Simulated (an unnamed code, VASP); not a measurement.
**BPO4: VASP beside the unnamed code**

One calculation is typed for both programs; each brings its own data sets and cutoff. How far apart do they land?

Program: the unnamed code. Level of theory: plane waves, with VASP 6.6.1 beside it; single point at LDA. Results are calculated unless marked as measured.

## Step 1: The starting structure

It takes space group P3_121 (No. 152, trigonal). The conventional cell has a = 4.461 Å, b = 4.461 Å, c = 9.900 Å, α = 90.00°, β = 90.00°, γ = 120.00°. P has 4 O at 1.51 to 1.53 Å nearest. Nearest to O lie 1 B at 1.45 Å and 1 P at 1.53 Å. Nearest to O lie 1 B at 1.47 Å and 1 P at 1.51 Å. Nearest to B lie 4 O at 1.45 to 1.47 Å. Farther neighbours and most contacts between anions are not listed.

## Step 2: VASP: single point, LDA

With cell and atoms fixed, the geometry can't cause a difference; cores, projectors, grids and the points listed under the comparison can.

Lines of VASP's logs that name or quote its potential files are left out.

File INCAR:

```
SYSTEM = BPO4
PREC = Accurate
ENCUT = 520
EDIFF = 1E-07
NELM = 100
ISMEAR = 0
SIGMA = 0.01
LREAL = .FALSE.
ALGO = Normal
GGA = CA
NBANDS = 66
LORBIT = 11
LWAVE = .FALSE.
LCHARG = .FALSE.
KPAR = 4
NCORE = 2
```

File POSCAR:

```
BPO4
1.0
    4.4605000000      0.0000000000      0.0000000000
   -2.2302500000      3.8629063136      0.0000000000
    0.0000000000      0.0000000000      9.9000000000
P O B
3 12 3
Direct
    0.5361000000      0.5361000000      0.5000000000
    0.0000000000      0.4639000000      0.1666666667
    0.4639000000      0.0000000000      0.8333333333
    0.5931000000      0.8646000000      0.9484333333
    0.1354000000      0.7285000000      0.2817666667
    0.2715000000      0.4069000000      0.6151000000
    0.8646000000      0.5931000000      0.0515666667
    0.7285000000      0.1354000000      0.7182333333
    0.4069000000      0.2715000000      0.3849000000
    0.5948000000      0.8768000000      0.4439433333
    0.1232000000      0.7180000000      0.7772766667
    0.2820000000      0.4052000000      0.1106100000
    0.8768000000      0.5948000000      0.5560566667
    0.7180000000      0.1232000000      0.2227233333
    0.4052000000      0.2820000000      0.8893900000
    0.5362000000      0.5362000000      0.0000000000
    0.0000000000      0.4638000000      0.6666666667
    0.4638000000      0.0000000000      0.3333333333
```

File KPOINTS:

```
Automatic mesh
0
Gamma
5 5 2
0 0 0
```

The projector-augmented-wave data sets are P, O and B (PBE family, release 64).

Launch:

```bash
$ mpirun -np 8 vasp_std
```

Numbers of over 12 decimals in the logs are rounded to 6 here.

Output:

```text
[banner, memory and clock lines left out]
running    8 mpi-ranks, on    1 nodes
 distrk:  each k-point on    2 cores,    4 groups
 distr:  one band on    2 cores,    1 groups

 POSCAR found type information on POSCAR P O B
 POSCAR found :  3 types and      18 ions
|                                                                             |
|               ----> ADVICE to this user running VASP <----                  |
|                                                                             |
|     You have a (more or less) 'large supercell' and for larger cells it     |
|     might be more efficient to use real-space projection operators.         |
|     Therefore, try LREAL= Auto in the INCAR file.                           |
|     Mind: For very accurate calculation, you might also keep the            |
|     reciprocal projection scheme (i.e. LREAL=.FALSE.).                      |
|                                                                             |

|                                                                             |
|               ----> ADVICE to this user running VASP <----                  |
|                                                                             |
|     You enforced a specific xc type in the INCAR file but a different       |
|     [... a line on the potential file left out ...]
|     I HOPE YOU KNOW WHAT YOU ARE DOING!                                     |
|                                                                             |

 LDA part: xc-table for (Slater(with rela. corr.)+CA(PZ))
 , standard interpolation
 POSCAR, INCAR and KPOINTS ok, starting setup
 FFT: planning ... GRIDC
 FFT: planning ... GRID_SOFT
 FFT: planning ... GRID
 WAVECAR not read
 entering main loop
       N       E                     dE             d eps       ncg     rms          rms(c)
DAV:   1     0.547079203822E+03    0.54708E+03   -0.53444E+04  1328   0.141E+03
DAV:   2    -0.131294933269E+03   -0.67837E+03   -0.65792E+03  1600   0.333E+02
DAV:   3    -0.164913969634E+03   -0.33619E+02   -0.33398E+02  1656   0.756E+01
DAV:   4    -0.165326343741E+03   -0.41237E+00   -0.41137E+00  1624   0.912E+00
DAV:   5    -0.165333169495E+03   -0.68258E-02   -0.68208E-02  1600   0.112E+00    0.386E+01
DAV:   6    -0.151739940248E+03    0.13593E+02   -0.44964E+01  1574   0.269E+01    0.191E+01
DAV:   7    -0.151539370749E+03    0.20057E+00   -0.22066E+00  1568   0.545E+00    0.494E+00
DAV:   8    -0.151450909895E+03    0.88461E-01   -0.10427E-01  1632   0.150E+00    0.190E+00
DAV:   9    -0.151433982697E+03    0.16927E-01   -0.25687E-02  1632   0.717E-01    0.216E-01
DAV:  10    -0.151434030898E+03   -0.48201E-04   -0.80327E-04  1592   0.118E-01    0.108E-01
DAV:  11    -0.151434068837E+03   -0.37939E-04   -0.95414E-05  1616   0.480E-02    0.169E-02
DAV:  12    -0.151434069332E+03   -0.49537E-06   -0.78207E-06  1600   0.132E-02    0.813E-03
DAV:  13    -0.151434070072E+03   -0.73962E-06   -0.12122E-06  1592   0.517E-03    0.151E-03
DAV:  14    -0.151434070046E+03    0.26148E-07   -0.89053E-08  1024   0.238E-03
   1 F= -.15143407E+03 E0= -.15143407E+03  d E =-.970103E-18
```

Hardware: 8 MPI ranks of Intel Xeon Platinum 8259CL at 2.50GHz (Skylake/Cascade Lake), shared host.

From OUTCAR (step 2):

```text
ion  position               nearest neighbor table
   1  0.536  0.536  0.500-  13 1.51  10 1.51   6 1.53   9 1.53
   2  0.000  0.464  0.167-  14 1.51  12 1.51   7 1.53   5 1.53
   3  0.464  0.000  0.833-  11 1.51  15 1.51   8 1.53   4 1.53
   4  0.593  0.865  0.948-  16 1.45   3 1.53
   5  0.135  0.728  0.282-  18 1.45   2 1.53
   6  0.272  0.407  0.615-  17 1.45   1 1.53
   7  0.865  0.593  0.052-  16 1.45   2 1.53
   8  0.728  0.135  0.718-  17 1.45   3 1.53
   9  0.407  0.272  0.385-  18 1.45   1 1.53
  10  0.595  0.877  0.444-  18 1.47   1 1.51
  11  0.123  0.718  0.777-  17 1.47   3 1.51
  12  0.282  0.405  0.111-  16 1.47   2 1.51
  13  0.877  0.595  0.556-  17 1.47   1 1.51
  14  0.718  0.123  0.223-  18 1.47   2 1.51
  15  0.405  0.282  0.889-  16 1.47   3 1.51
  16  0.536  0.536  0.000-   7 1.45   4 1.45  12 1.47  15 1.47
  17  0.000  0.464  0.667-   8 1.45   6 1.45  13 1.47  11 1.47
  18  0.464  0.000  0.333-   5 1.45   9 1.45  14 1.47  10 1.47

  LATTYP: Found a hexagonal cell.
 ALAT       =     4.4605000000
 C/A-ratio  =     2.2194821208

 Subroutine GETGRP returns: Found  6 space group operations
 (whereof  2 operations were pure point group operations)

The static configuration has the point symmetry C_2 .
 The point group associated with its full space group is D_3 .

 Found     10 irreducible k-points:

   k-points           NKPTS =     10   k-points in BZ     NKDIM =     10   number of bands    NBANDS=     66

   dimension x,y,z NGX =    36 NGY =   36 NGZ =   80
   dimension x,y,z NGXF=    72 NGYF=   72 NGZF=  160

   ENCUT  =  520.0 eV  38.22 Ry    6.18 a.u.   8.29  8.29 18.41*2*pi/ulx,y,z

   NELECT =      96.0000    total number of electrons

 k-points in reciprocal lattice and weights: Automatic mesh
   0.00000000  0.00000000  0.00000000       0.020
   0.20000000 -0.00000000  0.00000000       0.120
   0.40000000  0.00000000  0.00000000       0.120
   0.20000000  0.20000000  0.00000000       0.120
   0.40000000  0.20000000  0.00000000       0.120
   0.00000000  0.00000000  0.50000000       0.020
   0.20000000 -0.00000000  0.50000000       0.120
   0.40000000  0.00000000  0.50000000       0.120
   0.20000000  0.20000000  0.50000000       0.120
   0.40000000  0.20000000  0.50000000       0.120

 average (electrostatic) potential at core
       1 -86.7895       2 -86.7895       3 -86.7895       4 -71.8259       5 -71.8259
       6 -71.8259       7 -71.8259       8 -71.8259       9 -71.8259      10 -71.8239
      11 -71.8239      12 -71.8239      13 -71.8239      14 -71.8239      15 -71.8239
      16 -30.0286      17 -30.0286      18 -30.0286

 E-fermi :   1.9420

 k-point     1 :       0.0000    0.0000    0.0000
  band No.  band energies     occupation
    ...
     44       1.3966      2.00000
     45       1.3966      2.00000
     46       1.5052      2.00000
     47       1.5052      2.00000
     48       1.7785      2.00000
     49       9.1398      0.00000
     50       9.8108      0.00000
     51      10.2826      0.00000
     52      10.2826      0.00000
     53      10.9821      0.00000
    ...

 k-point     2 :       0.2000   -0.0000    0.0000
  band No.  band energies     occupation
    ...
     44       1.2620      2.00000
     45       1.2692      2.00000
     46       1.5670      2.00000
     47       1.6384      2.00000
     48       1.7342      2.00000
     49       9.7279      0.00000
     50      10.0953      0.00000
     51      10.4057      0.00000
     52      10.4462      0.00000
     53      10.8471      0.00000
    ...

 k-point     3 :       0.4000    0.0000    0.0000
  band No.  band energies     occupation
    ...
     44       1.0238      2.00000
     45       1.1939      2.00000
     46       1.5582      2.00000
     47       1.7674      2.00000
     48       1.7936      2.00000
     49      10.5338      0.00000
     50      10.5690      0.00000
     51      10.7729      0.00000
     52      10.8746      0.00000
     53      11.0451      0.00000
    ...

  Total        0.7621825      0.7621825     -0.8670628      0.0000000      0.0000000      0.0000000
  in kB        7.1587409      7.1587409     -8.1438211      0.0000000      0.0000000      0.0000000
  external PRESSURE =       2.0578869 kB  Pullay stress =       0.0000000 kB

  energy-cutoff  :      520.00
  volume of cell :      170.58
      direct lattice vectors                 reciprocal lattice vectors
     4.460500000  0.000000000  0.000000000     0.224190113  0.129436222  0.000000000
    -2.230250000  3.862906314  0.000000000     0.000000000  0.258872444  0.000000000
     0.000000000  0.000000000  9.900000000     0.000000000  0.000000000  0.101010101

 POSITION                                       TOTAL-FORCE (eV/Angst)
 -----------------------------------------------------------------------------------
      1.19564      2.07090      4.95000        -0.202734     -0.351146     -0.000000
     -1.03461      1.79200      1.65000        -0.202734      0.351146     -0.000000
      2.06923      0.00000      8.25000         0.405469     -0.000000     -0.000000
      0.71725      3.33987      9.38949         0.094300     -0.043812      0.099398
     -1.02079      2.81413      2.78949        -0.009208      0.103572      0.099398
      0.30354      1.57182      6.08949        -0.085092     -0.059760      0.099398
      2.53379      2.29109      0.51051        -0.085092      0.059760     -0.099398
      2.94750      0.52304      7.11051         0.094300      0.043812     -0.099398
      1.20946      1.04878      3.81051        -0.009208     -0.103572     -0.099398
      0.69762      3.38700      4.39504        -0.356101      0.574870     -0.459161
     -1.05179      2.77357      7.69504        -0.319802     -0.595828     -0.459161
      0.35416      1.56525      1.09504         0.675903      0.020958     -0.459161
      2.58441      2.29766      5.50496         0.675903     -0.020958      0.459161
      2.92787      0.47591      2.20496        -0.356101     -0.574870      0.459161
      1.17846      1.08934      8.80496        -0.319802      0.595828      0.459161
      1.19586      2.07129      0.00000        -0.106182     -0.183912     -0.000000
     -1.03439      1.79162      6.60000        -0.106182      0.183912     -0.000000
      2.06878      0.00000      3.30000         0.212363     -0.000000     -0.000000
 -----------------------------------------------------------------------------------
    total drift:                               -0.000003     -0.000005      0.000000

  FREE ENERGIE OF THE ION-ELECTRON SYSTEM (eV)
  ---------------------------------------------------
  free  energy   TOTEN  =      -151.4340700455 eV

  energy  without entropy=     -151.4340700455  energy(sigma->0) =     -151.43407005

 total charge
# of ion       s       p       d       tot
------------------------------------------
    1        0.897   1.537   0.000   2.434
    2        0.897   1.537   0.000   2.434
    3        0.897   1.537   0.000   2.434
    4        1.541   3.701   0.000   5.242
    5        1.541   3.701   0.000   5.242
    6        1.541   3.701   0.000   5.242
    7        1.541   3.701   0.000   5.242
    8        1.541   3.701   0.000   5.242
    9        1.541   3.701   0.000   5.242
   10        1.542   3.703   0.000   5.246
   11        1.542   3.703   0.000   5.246
   12        1.542   3.703   0.000   5.246
   13        1.542   3.703   0.000   5.246
   14        1.542   3.703   0.000   5.246
   15        1.542   3.703   0.000   5.246
   16        0.638   1.323   0.000   1.960
   17        0.638   1.323   0.000   1.960
   18        0.638   1.323   0.000   1.960
--------------------------------------------------
tot         23.105  53.004   0.000  76.110

[... 3 further parts left out ...]
```

The run ends at a pressure of 0.21 GPa, with forces up to 0.82 eV/Å.

(Part 1 of 2 ends here.)

[Lines on the potential files, build, host, timing and source positions are cut from VASP's logs without a mark.]

[Logs are printed without paths, hosts, clocks, repeated set-up lines and the standing remarks that a program may print on its own settings, such as how far it seeks lower states.]

[Hosts, paths, dates, database ids (printed as entryN), source tags and the programs' standing remarks are cut or masked in the printed files.]
